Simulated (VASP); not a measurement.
# K2RbInF6 (Fm-3m) in VASP: further runs, part 2 of 2

VASP 6.6.1. Earlier steps stand in the parts before.

## 3. Single point, PBEsol

This run uses another cell than the first one, of 21.21 Å³/atom, 1.052 times its volume.

The input, INCAR:

```
PREC = Accurate
ENCUT = 520
EDIFF = 1E-7
ISMEAR = 0
SIGMA = 0.01
LREAL = F
LASPH = T
NELM = 100
ALGO = Normal
ISIF = 2
LWAVE = F
LCHARG = T
GGA = PS
LELF = T
LVHAR = T
NBANDS = 52
```

The input, KPOINTS:

```
Automatic mesh
0
Gamma
  3 3 3
```

The input, POSCAR:

```
K2RbInF6
1.0
    0.0000000000      4.7335300000      4.7335300000
    4.7335300000      0.0000000000      4.7335300000
    4.7335300000      4.7335300000      0.0000000000
K Rb In F
2 1 1 6
Direct
    0.7500000000      0.7500000000      0.7500000000
    0.2500000000      0.2500000000      0.2500000000
    0.5000000000      0.5000000000      0.5000000000
    0.0000000000      0.0000000000      0.0000000000
    0.7779800000      0.2220200000      0.2220200000
    0.2220200000      0.2220200000      0.7779800000
    0.2220200000      0.7779800000      0.7779800000
    0.2220200000      0.7779800000      0.2220200000
    0.7779800000      0.2220200000      0.7779800000
    0.7779800000      0.7779800000      0.2220200000
```

Potentials or basis: VASP PAW PBE potentials, release 64 (K_sv, Rb_sv, In_d, F).

Started as:

```console
$ cat potpaw_PBE.64/K_sv/POTCAR potpaw_PBE.64/Rb_sv/POTCAR potpaw_PBE.64/In_d/POTCAR potpaw_PBE.64/F/POTCAR > POTCAR
$ mpirun -np 1 vasp_std > vasp.out
```

OUTCAR:

```text
PREC = Accurate
   ENCUT = 520
   EDIFF = 1E-7
   ISMEAR = 0
   LREAL = F
   LASPH = T
   NELM = 100
   ISIF = 2
   GGA = PS

 ion  position               nearest neighbor table
   1  0.750  0.750  0.750-   3 4.10   3 4.10   3 4.10   3 4.10
   2  0.250  0.250  0.250-   3 4.10   3 4.10   3 4.10   3 4.10
   3  0.500  0.500  0.500-   5 2.63   6 2.63   7 2.63   8 2.63   9 2.63  10 2.63   2 4.10   2 4.10
                             1 4.10   2 4.10   2 4.10   1 4.10   1 4.10   1 4.10   4 4.73   4 4.73
   4  0.000  0.000  0.000-   5 2.10   6 2.10   7 2.10   8 2.10   9 2.10  10 2.10   3 4.73   3 4.73
                             3 4.73   3 4.73   3 4.73   3 4.73
   5  0.778  0.222  0.222-   4 2.10   3 2.63
   6  0.222  0.222  0.778-   4 2.10   3 2.63
[... 421 lines left out ...]

 VOLUME and BASIS-vectors are now :
 -----------------------------------------------------------------------------
  energy-cutoff  :      520.00
  volume of cell :      212.12
      direct lattice vectors                 reciprocal lattice vectors
     0.000000000  4.733530000  4.733530000    -0.105629414  0.105629414  0.105629414
     4.733530000  0.000000000  4.733530000     0.105629414 -0.105629414  0.105629414
     4.733530000  4.733530000  0.000000000     0.105629414  0.105629414 -0.105629414

 POSITION                                       TOTAL-FORCE (eV/Angst)
 -----------------------------------------------------------------------------------
      7.10030      7.10030      7.10030        -0.000000      0.000000      0.000000
      2.36677      2.36677      2.36677        -0.000000      0.000000      0.000000
      4.73353      4.73353      4.73353        -0.000000      0.000000      0.000000
      0.00000      0.00000      0.00000        -0.000000      0.000000      0.000000
      2.10188      4.73353      4.73353        -0.185467      0.000000      0.000000
      4.73353      4.73353      2.10188        -0.000000      0.000000     -0.185467
      7.36518      4.73353      4.73353         0.185467      0.000000      0.000000
      4.73353      2.10188      4.73353        -0.000000     -0.185467      0.000000
      4.73353      7.36518      4.73353        -0.000000      0.185467      0.000000
      4.73353      4.73353      7.36518        -0.000000      0.000000      0.185467
 -----------------------------------------------------------------------------------
    total drift:                               -0.000000     -0.000000     -0.000000

  FREE ENERGIE OF THE ION-ELECTRON SYSTEM (eV)
  ---------------------------------------------------
  free  energy   TOTEN  =       -44.4178071573 eV

  energy  without entropy=      -44.4178071573  energy(sigma->0) =      -44.41780716
```

Run time: 71 s. Hardware: 1 thread of Intel Xeon Platinum 8259CL at 2.50GHz (Skylake/Cascade Lake), shared host; peak memory 0.37 GiB.

What came out:

```
Free energy            : -44.4178 eV
Pressure               : -1.9 GPa
Largest force          : 0.185 eV/Å
Band gap on the k mesh : 4.96 eV, indirect (least direct gap 5.02 eV)
```

Forces in eV/Å, atoms in the order of the input:
```
K    0.000  0.000  0.000
K    0.000  0.000  0.000
Rb   0.000  0.000  0.000
In   0.000  0.000  0.000
F   -0.185  0.000  0.000
F    0.000  0.000 -0.185
F    0.185  0.000  0.000
F    0.000 -0.185  0.000
F    0.000  0.185  0.000
F    0.000  0.000  0.185
```

Caveat: the PAW data sets were made with another functional, which shifts forces and pressure a little; spin-orbit coupling is left out, which moves the levels of the heavy elements; an odd mesh through Γ misses points on the zone boundary, where band edges often lie.

## 4. Single point, PBEsol

The input, INCAR:

```
SYSTEM = K2RbInF6
PREC = Accurate ; ENCUT = 520
EDIFF = 1E-6 ; ISMEAR = 0
SIGMA = 0.01 ; LREAL = .False.
LASPH = .True. ; NELM = 100
ALGO = Normal ; ISIF = 2
LWAVE = .False. ; LCHARG = .True.
GGA = PS ; LELF = .True.
LVHAR = .True. ; NBANDS = 52
```

The input, KPOINTS:

```
regular mesh
0
Gamma
  3 3 3
  0 0 0
```

The input, POSCAR:

```
K2RbInF6
1.0
    0.0000000000      4.6534918784      4.6534918784
    4.6534918784      0.0000000000      4.6534918784
    4.6534918784      4.6534918784      0.0000000000
K Rb In F
2 1 1 6
Direct
    0.7500001372      0.7500001372      0.7500001372
    0.2499998628      0.2499998628      0.2499998628
    0.5000000000      0.5000000000      0.5000000000
    0.0000000000      0.0000000000      0.0000000000
    0.7772302839      0.2227697772      0.2227697772
    0.2227697772      0.2227697772      0.7772302839
    0.2227697161      0.7772302228      0.7772302228
    0.2227697772      0.7772302839      0.2227697772
    0.7772302228      0.2227697161      0.7772302228
    0.7772302228      0.7772302228      0.2227697161
```

Started as:

```console
$ cat potpaw_PBE.64/K_sv/POTCAR potpaw_PBE.64/Rb_sv/POTCAR potpaw_PBE.64/In_d/POTCAR potpaw_PBE.64/F/POTCAR > POTCAR
$ mpirun -np 1 vasp_std > vasp.out
```

It took 66 s on 1 thread of Intel Xeon Platinum 8259CL at 2.50GHz (Skylake/Cascade Lake), shared host; peak memory 0.36 GiB.

The run converged. Its results:

- Free energy: -44.4615 eV
- Pressure: 0.1 GPa
- Largest force: 0.056 eV/Å
- Band gap on the k mesh: 5.06 eV, indirect (least direct gap 5.25 eV)

Forces on the atoms (eV/Å):
```
K    0.000  0.000  0.000
K    0.000  0.000  0.000
Rb   0.000  0.000  0.000
In   0.000  0.000  0.000
F    0.056  0.000  0.000
F    0.000  0.000  0.056
F   -0.056  0.000  0.000
F    0.000  0.056  0.000
F    0.000 -0.056  0.000
F    0.000  0.000 -0.056
```

Levels at points of the mesh, in eV from the valence-band top:
```
           k point  band 39  band 40  band 41  band 42  band 43  band 44
(0.00, 0.00, 0.00)    -0.19    -0.19    -0.19     5.06     8.86     8.88
```

Caveat: the PAW data sets were made with another functional, which shifts forces and pressure a little; spin-orbit coupling is left out, which moves the levels of the heavy elements; an odd mesh through Γ misses points on the zone boundary, where band edges often lie.

## 5. Single point, PBEsol

This run uses another cell than the first one, of 21.21 Å³/atom, 1.052 times its volume.

The input, INCAR:

```
  ALGO = Normal
  EDIFF = 1E-6
  ENCUT = 520
  GGA = PS
  ISIF = 2
  ISMEAR = 0
  LASPH = T
  LCHARG = F
  LREAL = F
  LWAVE = F
  NBANDS = 52
  NELM = 100
  PREC = Accurate
  SIGMA = 0.01
```

The input, KPOINTS:

```
k-points
0
Gamma
  3 3 3
```

The input, POSCAR:

```
K2RbInF6
1.0
    0.0000000000      4.7335300000      4.7335300000
    4.7335300000      0.0000000000      4.7335300000
    4.7335300000      4.7335300000      0.0000000000
K Rb In F
2 1 1 6
Direct
    0.7500000000      0.7500000000      0.7500000000
    0.2500000000      0.2500000000      0.2500000000
    0.5000000000      0.5000000000      0.5000000000
    0.0000000000      0.0000000000      0.0000000000
    0.7779800000      0.2220200000      0.2220200000
    0.2220200000      0.2220200000      0.7779800000
    0.2220200000      0.7779800000      0.7779800000
    0.2220200000      0.7779800000      0.2220200000
    0.7779800000      0.2220200000      0.7779800000
    0.7779800000      0.7779800000      0.2220200000
```

Started as:

```console
$ cat potpaw_PBE.64/K_sv/POTCAR potpaw_PBE.64/Rb_sv/POTCAR potpaw_PBE.64/In_d/POTCAR potpaw_PBE.64/F/POTCAR > POTCAR
$ mpirun -np 1 vasp_std > vasp.out
```

Wall time 61 s (1 thread of Intel Xeon Platinum 8259CL at 2.50GHz (Skylake/Cascade Lake), shared host); peak memory 0.37 GiB.

The run converged. Its results:

```
Free energy            : -44.4178 eV
Pressure               : -1.9 GPa
Largest force          : 0.186 eV/Å
Band gap on the k mesh : 4.96 eV, indirect (least direct gap 5.02 eV)
```

Forces on the atoms (eV/Å):
```
K    0.000  0.000  0.000
K    0.000  0.000  0.000
Rb   0.000  0.000  0.000
In   0.000  0.000  0.000
F   -0.186  0.000  0.000
F    0.000  0.000 -0.186
F    0.186  0.000  0.000
F    0.000 -0.186  0.000
F    0.000  0.186  0.000
F    0.000  0.000  0.186
```

Levels at points of the mesh, in eV from the valence-band top:
```csv
k point,band 39,band 40,band 41,band 42,band 43,band 44
"(0.00, 0.00, 0.00)",-0.06,-0.06,-0.06,4.96,8.53,8.91
```

Caveat: the PAW data sets were made with another functional, which shifts forces and pressure a little; spin-orbit coupling is left out, which moves the levels of the heavy elements; an odd mesh through Γ misses points on the zone boundary, where band edges often lie.
